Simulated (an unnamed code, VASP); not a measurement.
# MgTe: VASP beside the unnamed code

Aim: how closely do two programs agree when they are given the same cell, functional and k mesh? The cell is taken from a series of runs on this material, whose earlier steps may have relaxed, scaled, displaced or heated it; both programs get it as it stands.

Main program and level: unnamed code; plane waves, with VASP 6.6.1 beside it; PBE.

## 1. Set-up

Symmetry: I-4m2, No. 119, tetragonal system. Conventional cell: a = 4.571 Å, b = 4.571 Å, c = 6.399 Å, α = 90.00°, β = 90.00°, γ = 90.00°. Nearest to Te lie 4 Mg at 2.79 Å. Nearest to Mg lie 4 Te at 2.79 Å. Farther neighbours and most contacts between anions are not listed.

## 2. The unnamed code: single point, PBE

The unnamed code runs on its default PAW (the set named soft_2) files.

A single point takes one fixed geometry, so differences don't come from the geometry; what else differs is listed under the comparison.

input.yaml

```yaml
crystal:
  lattice:
    - [0.0, 3.2319988239, 3.1996788357]
    - [3.2319988239, 0.0, 3.1996788357]
    - [3.2319988239, 3.2319988239, 0.0]
  atoms:
    - { symbol: Te, position: [0.25, 0.25, 0.25] }
    - { symbol: Mg, position: [0.0, 0.0, 0.0] }
kpoints:
  mp_grid: { grid: [7, 7, 7] }
scf:
  occupations: { method: fixed }
hamiltonian:
  xc: pbe
  pseudopotentials: { kind: paw }
output:
  optics:
    e_range: [0, 14]
    de: 0.05
    sigma: 0.1
    nscf_kmesh: { grid: [6, 6, 6] }
    bands: { spectra_wanted_up_to: 14 }
```

Run with:

```bash
$ dft run input.yaml --threads 4 --pin off --max-ram 8192MiB --backend cpu --events-out ev --progress --plain --runs-dir out
```

Numbers of over 12 decimals in the logs are rounded to 6 here.

The program printed:

```text
Engine: dft, x86_64-unknown-linux-gnu
Pseudopotentials: kind: paw
Pseudopotential: Te, paw, valence charge 16, recommended cutoff 420 eV (normal), Te.paw
Pseudopotential: Mg, paw, valence charge 10, recommended cutoff 420 eV (normal), Mg.paw
Functional definition: PBE
  parameter kappa = 0.804
  parameter beta = 0.066725
  exchange = pbe_x(kappa = kappa, mu = beta*pi^2/3)
  correlation = pbe_c(beta = beta)
Crystal: 2 atoms, lattice volume = 66.847 Å³
Basis set: ecut = 420 eV, 1323 PW (Γ)
Bands: 17, of which v1, the nominal top of the filled ones, is band 13 counted from 1 (12 counted from 0)
Symmetry: 8 space group operations
Space group: I-4m2 (ITA 119), of the structure as read, at distance tolerance 4.1e-5 Å
k-points: 40 of 343 (time reversal used)
Non-local potential: Te, projectors of the file, l = 0: 2, l = 1: 2, l = 2: 2, l = 3: 2
Non-local potential: Mg, projectors of the file, l = 0: 3, l = 1: 2, l = 2: 1
PAW form: soft (Blöchl's): semilocal exchange-correlation on the pseudo side does not see the compensation charge
PAW one-centre angular grid: Te, 590 points (default); XC on 64 Gauss nodes
PAW one-centre angular grid: Mg, 110 points (default); XC on 64 Gauss nodes
Initial density: superposition of atomic densities (neutral atoms: chi_scale 0, normalization atom), corrected by the library's trained network
Initial wavefunctions: pseudopotential atomic-orbital guess
Functional: x = pbe(κ = 0.804, μ = 0.219515), c = pbe(β = 0.066725)
SCF iter   1: F=—  HF=-8905.517576 eV  |F-HF|=—  |Δ(HF+E_count)|=         —  Δρ=8.56e-4  dr2=8.87e-4  ethr=1.77e-3  ⟨swp⟩=5.0  Hψ=3080  notcnv=0  defer=76
preconditioner: auto → none  [insulator: Δε(μ)=2.435 eV  Ē_g=9.176 eV  n_scr=14 (ndim 8)  ℏωp=12.8 eV  f_vac=0.111  ε∞_Penn≈3.0]
SCF iter   2: F=—  HF=-8905.515940 eV  |F-HF|=—  |Δ(HF+E_count)|=   1.64e-3  Δρ=3.54e-4  dr2=8.37e-5  ethr=3.41e-6  ⟨swp⟩=2.6  Hψ=1585  notcnv=0  defer=79
SCF iter   3: F=—  HF=-8905.515939 eV  |F-HF|=—  |Δ(HF+E_count)|=   1.36e-6  Δρ=1.03e-4  dr2=5.02e-6  ethr=3.22e-7  ⟨swp⟩=2.0  Hψ=1219  notcnv=0  defer=79
SCF iter   4: F=—  HF=-8905.515940 eV  |F-HF|=—  |Δ(HF+E_count)|=   1.07e-6  Δρ=4.28e-5  dr2=8.82e-7  ethr=1.93e-8  ⟨swp⟩=2.0  Hψ=1040  notcnv=0  defer=56
SCF iter   5: F=—  HF=-8905.515942 eV  |F-HF|=—  |Δ(HF+E_count)|=   1.94e-6  Δρ=8.53e-6  dr2=4.34e-8  ethr=3.39e-9  ⟨swp⟩=2.0  Hψ=840  notcnv=0
SCF iter   6: F=—  HF=-8905.515942 eV  |F-HF|=—  |Δ(HF+E_count)|=   5.52e-8  Δρ=1.01e-6  dr2=5.40e-10  ethr=1.67e-10  ⟨swp⟩=2.9  Hψ=1198  notcnv=0
SCF iter   7: F=—  HF=-8905.515942 eV  |F-HF|=—  |Δ(HF+E_count)|=   1.69e-9  Δρ=1.54e-7  dr2=1.08e-11  ethr=2.08e-12  ⟨swp⟩=2.0  Hψ=1042  notcnv=0  defer=1
SCF iter   8: F=-8905.515942 eV  HF=-8905.515942 eV  |F-HF|=1.82e-12  |Δ(HF+E_count)|=  3.64e-12  Δρ=2.58e-8  dr2=2.45e-13  ethr=1.00e-12  ⟨swp⟩=5.4  Hψ=2507  notcnv=0
SCF 1 converged in 8 iterations: F = -8905.515942 eV  dr2 = 2.45e-13
  greatest PAW one-centre occupation: 1.000 electrons in one spin orbital (limit 2), on the Mg atom at site 1 (counted from 0), in its partial waves of l = 0
NSCF: frozen V_eff on 30 k-points
NSCF: frozen V_eff on 1 k-points
[...]
output.optics: what the bands over the 33 summed would add to eps1, eps2 and the energy-loss function is held between a lower and an upper bound (8 Lanczos steps). eps1, eps2 and their loss function (loss_summed_bands) are given on every row as the summed bands alone make them. Along an axis, on a row where the two bounds hold the loss function to about 1 % of the greater of itself and 0.5 % of |1/eps|, its cell (loss_completed) is given, with the completed eps1 and eps2 that it is formed of (a cell that is left empty reads nan in the table and null in the record). The two bounds hold it so along every axis on all 281 rows up to 14.000 eV. [rest of the remark cut]
SCF converged after 8 iterations
Free energy (F): -8905.515942 eV
Harris-Foulkes:  -8905.515942 eV  (|F-HF|=1.82e-12)
Internal energy: -8905.515942 eV  (E = F + TS)
E sigma→0 (E₀):  -8905.515942 eV
Fermi energy:    4.414483 eV
--- Per-component energies (eV) ---
  E_band       = -665.670381
  E_kinetic    = 256.516324
  E_local      = -3299.166164  (includes V_loc(G=0)·N_el)
  E_nonlocal   = -214.092493
  E_hartree    = 1571.236885
  E_xc         = -153.321139
  E_vxc        = -141.620993  (∫ρ·V_xc dr)
  E_paw        = -4955.755524  (= ΣΔE_a)
  E_vpaw       = -409.780611  (= ΣTr[D̂ρ^β])
  E_aug_tail   = -0.000196  (compensation charges beyond the density's cutoff)
  E_ewald      = -2110.933634
  E_smearing   = -0.000000  (= −TS)
  E_closure    = 0.000000  (closes the sum)
  Σ components = -8905.515942   (vs F -8905.515942, Δ=0.00e0)
--- Band table (eV; the first three rows and the last of 40) ---
  k-point 0: bands = [... 9 lower, -5.8200, 4.3871, 4.3871, 4.4145, 6.8610, 9.8828, 9.8828, 9.8863]
  k-point 1: bands = [... 9 lower, -5.7216, 3.4416, 4.2926, 4.3182, 7.6182, 9.8551, 10.0884, 10.0997]
  k-point 2: bands = [... 9 lower, -5.4784, 2.1048, 4.1031, 4.1428, 7.8549, 10.1588, 10.2123, 10.8840]
  k-point 39: bands = [... 9 lower, -5.0058, 1.4519, 2.8192, 3.2551, 7.5127, 8.4820, 13.2416, 13.2997]
```

Wall time 24 s (4 threads of AMD EPYC (Zen 3), shared host); peak memory 0.72 GiB.

Reading the cycles: dr2 is the Hartree energy of the density residual (eV), the measure of convergence; HF is the Harris–Foulkes estimate of the energy, which meets the free energy F at convergence.

## 3. VASP: single point, PBE

The same cell, functional and mesh now go to VASP, with its own data sets.

Lines of VASP's logs that name or quote its potential files are left out.

INCAR

```
SYSTEM = MgTe
ALGO = Normal
EDIFF = 1E-6
ENCUT = 520
GGA = PE
ISIF = 2
ISMEAR = 0
LASPH = .True.
LCHARG = .False.
LREAL = .False.
LWAVE = .False.
NBANDS = 11
NELM = 60
PREC = Accurate
SIGMA = 0.01
```

POSCAR

```
MgTe
1.0
    0.0000000000      3.2319988239      3.1996788357
    3.2319988239      0.0000000000      3.1996788357
    3.2319988239      3.2319988239      0.0000000000
Te Mg
1 1
Direct
    0.2500000000      0.2500000000      0.2500000000
    0.0000000000      0.0000000000      0.0000000000
```

KPOINTS

```
k-points
0
Gamma
  7 7 7
  0 0 0
```

Potentials, in the order of the species: Te and Mg (PBE family, release 64).

Run with:

```bash
$ mpirun -np 1 vasp_std > vasp.out
```

The program printed:

```text
[banner, memory and clock lines left out]
POSCAR found type information on POSCAR TeMg
 POSCAR found :  2 types and       2 ions
 LDA part: xc-table for (Slater+PW92), standard interpolation
 POSCAR, INCAR and KPOINTS ok, starting setup
 FFT: planning ... GRIDC
 FFT: planning ... GRID_SOFT
 FFT: planning ... GRID
 WAVECAR not read
 entering main loop
N       E                     dE             d eps       ncg     rms          rms(c)
DAV:   1     0.219428160738E+02    0.21943E+02   -0.28857E+03   880   0.544E+02
DAV:   2    -0.506028879678E+01   -0.27003E+02   -0.25682E+02  1066   0.781E+01
DAV:   3    -0.656514413140E+01   -0.15049E+01   -0.15028E+01  1069   0.208E+01
DAV:   4    -0.658737718975E+01   -0.22233E-01   -0.22232E-01  1085   0.308E+00
DAV:   5    -0.658789289077E+01   -0.51570E-03   -0.51570E-03  1096   0.446E-01    0.287E+00
DAV:   6    -0.641731677628E+01    0.17058E+00   -0.30425E-01   940   0.189E+00    0.187E+00
DAV:   7    -0.639295220227E+01    0.24365E-01   -0.19699E-01  1029   0.162E+00    0.957E-01
DAV:   8    -0.639643933908E+01   -0.34871E-02   -0.11566E-02   964   0.510E-01    0.200E-01
DAV:   9    -0.639632525632E+01    0.11408E-03   -0.46114E-04  1015   0.108E-01    0.852E-02
DAV:  10    -0.639647640843E+01   -0.15115E-03   -0.30162E-04   952   0.808E-02    0.453E-02
DAV:  11    -0.639646628666E+01    0.10122E-04   -0.32540E-05  1058   0.205E-02    0.617E-03
DAV:  12    -0.639646801675E+01   -0.17301E-05   -0.60339E-06   991   0.106E-02    0.710E-03
DAV:  13    -0.639646813560E+01   -0.11885E-06   -0.70057E-07   795   0.358E-03
   1 F= -.63964681E+01 E0= -.63964681E+01  d E =-.443712E-43
```

Parts of OUTCAR (step 3):

```text
 ion  position               nearest neighbor table
   1  0.250  0.250  0.250-   2 2.79   2 2.79   2 2.79   2 2.79
   2  0.000  0.000  0.000-   1 2.79   1 2.79   1 2.79   1 2.79

----------------------------------------------------------------------------------------

  volume of cell :      66.8465

  direct lattice vectors                    reciprocal lattice vectors
     0.000000000  3.231998824  3.199678836    -0.154703027  0.154703027  0.156265683
     3.231998824  0.000000000  3.199678836     0.154703027 -0.154703027  0.156265683
     3.231998824  3.231998824  0.000000000     0.154703027  0.154703027 -0.156265683

 Following reciprocal coordinates:
            Coordinates               Weight
  0.000000  0.000000  0.000000      1.000000
  0.142857 -0.000000  0.000000      8.000000
  0.285714  0.000000  0.000000      8.000000
  0.428571  0.000000  0.000000      8.000000
  0.142857  0.142857  0.000000      2.000000
  0.285714  0.142857  0.000000      8.000000
  0.428571  0.142857  0.000000      8.000000
 -0.428571  0.142857  0.000000      8.000000
 -0.285714  0.142857  0.000000      8.000000
 -0.142857  0.142857  0.000000      4.000000
  0.285714  0.285714  0.000000      2.000000
  0.428571  0.285714  0.000000      8.000000
 -0.428571  0.285714  0.000000      8.000000
 -0.285714  0.285714  0.000000      4.000000
  0.428571  0.428571  0.000000      2.000000
 -0.428571  0.428571  0.000000      4.000000
  0.142857  0.000000  0.142857      4.000000
  0.285714  0.000000  0.142857     16.000000
  0.428571  0.000000  0.142857     16.000000
 -0.428571  0.000000  0.142857     16.000000
 -0.285714 -0.000000  0.142857     16.000000
 -0.142857  0.000000  0.142857      8.000000
  0.428571  0.285714  0.142857      8.000000
 -0.428571  0.285714  0.142857     16.000000
 [... further k-points ...]
   k-points           NKPTS =     40   k-points in BZ     NKDIM =     40   number of bands    NBANDS=     11
   number of dos      NEDOS =    301   number of ions     NIONS =      2
[...]
k-point     8 :      -0.4286    0.1429    0.0000
  band No.  band energies     occupation
      1      -7.6214      2.00000
      2      -1.1636      2.00000
      3       0.9128      2.00000
      4       1.3808      2.00000
      5       5.7954      0.00000
      6       7.1171      0.00000
      7       7.8827      0.00000
      8       9.5496      0.00000
      9      11.1197      0.00000
     10      11.3761      0.00000
     11      12.0450      0.00000

 k-point     9 :      -0.2857    0.1429    0.0000
  band No.  band energies     occupation
      1      -7.7795      2.00000
      2      -0.6504      2.00000
      3       0.9503      2.00000
      4       1.6000      2.00000
      5       6.0032      0.00000
      6       7.3605      0.00000
      7       7.8790      0.00000
      8       8.4562      0.00000
      9       9.6804      0.00000
     10      11.4922      0.00000
     11      12.4057      0.00000

 k-point    10 :      -0.1429    0.1429    0.0000
  band No.  band energies     occupation
      1      -8.0230      2.00000
      2       0.2789      2.00000
      3       1.3319      2.00000
      4       1.8167      2.00000
      5       5.8823      0.00000
      6       7.1860      0.00000
      7       7.7582      0.00000
      8       8.0109      0.00000
      9       9.1888      0.00000
     10      10.4669      0.00000
     11      12.2872      0.00000

 [... further k-points ...]

------------------------ aborting loop because EDIFF is reached ----------------------------------------

  FORCE on cell =-STRESS in cart. coord.  units (eV):
  Direction    XX          YY          ZZ          XY          YZ          ZX
  --------------------------------------------------------------------------------------
  augment   -26.01203   -26.01203   -26.02094    -0.00000    -0.00000    -0.00000
  -------------------------------------------------------------------------------------
  Total        0.4415594      0.4415594      0.4996733      0.0000000      0.0000000      0.0000000
  in kB       10.5832962     10.5832962     11.9761698      0.0000000      0.0000000      0.0000000
  external PRESSURE =      11.0475874 kB  Pullay stress =       0.0000000 kB

 VOLUME and BASIS-vectors are now :
 -----------------------------------------------------------------------------
  energy-cutoff  :      520.00
  volume of cell :       66.85
      direct lattice vectors                 reciprocal lattice vectors
     0.000000000  3.231998824  3.199678836    -0.154703027  0.154703027  0.156265683
     3.231998824  0.000000000  3.199678836     0.154703027 -0.154703027  0.156265683
     3.231998824  3.231998824  0.000000000     0.154703027  0.154703027 -0.156265683

 POSITION                                       TOTAL-FORCE (eV/Angst)
 -----------------------------------------------------------------------------------
      1.61600      1.61600      1.59984        -0.000000     -0.000000     -0.000000
      0.00000      0.00000      0.00000         0.000000      0.000000      0.000000
 -----------------------------------------------------------------------------------
    total drift:                                0.000000      0.000000      0.000000

  FREE ENERGIE OF THE ION-ELECTRON SYSTEM (eV)
  ---------------------------------------------------
  free  energy   TOTEN  =        -6.3964681356 eV

  energy  without entropy=       -6.3964681356  energy(sigma->0) =       -6.39646814

[... 14 further parts left out ...]
```

The run ends at a pressure of 1.10 GPa.

## 4. Side by side

Known differences besides the potentials themselves: fixed occupations in the unnamed code, narrow Gaussian smearing in VASP; the data sets hold 26 valence electrons in the unnamed code (on its default PAW (the set named soft_2) files) and 8 in VASP; the cutoff is 420 eV in the unnamed code and 520 eV in VASP. Total energies have different zeros and are not compared.

Compared:

```tsv
quantity	unnamed code	VASP	difference
gap on the k mesh (eV)	2.447	2.437	+0.009
```

A gap on the mesh is an upper bound, since the band edges may lie between its points.

## 5. What came out

```json
{
  "difference in gap on the k mesh (single point, PBE)": "0.0093 eV"
}
```

**Reading.** The difference in gap on the k mesh is 0.0093 eV (single point, PBE), within the 0.08 eV picked in this series as the mark of a large difference. The data sets hold unlike numbers of valence electrons (26 in the unnamed code and 8 in VASP), so part of the differences may come from the potentials. Such differences can come from data sets, numerical settings and the points named under the comparisons, not from the functional's error against experiment.

[Lines on the potential files, build, host, timing and source positions are cut from VASP's logs without a mark.]

[Logs are printed without paths, hosts, clocks, repeated set-up lines and the standing remarks that a program may print on its own settings, such as how far it seeks lower states.]

[Hosts, paths, dates, database ids (printed as entryN), source tags and the programs' standing remarks are cut or masked in the printed files.]

[VASP runs that did not converge can be left out without a line of their own.]
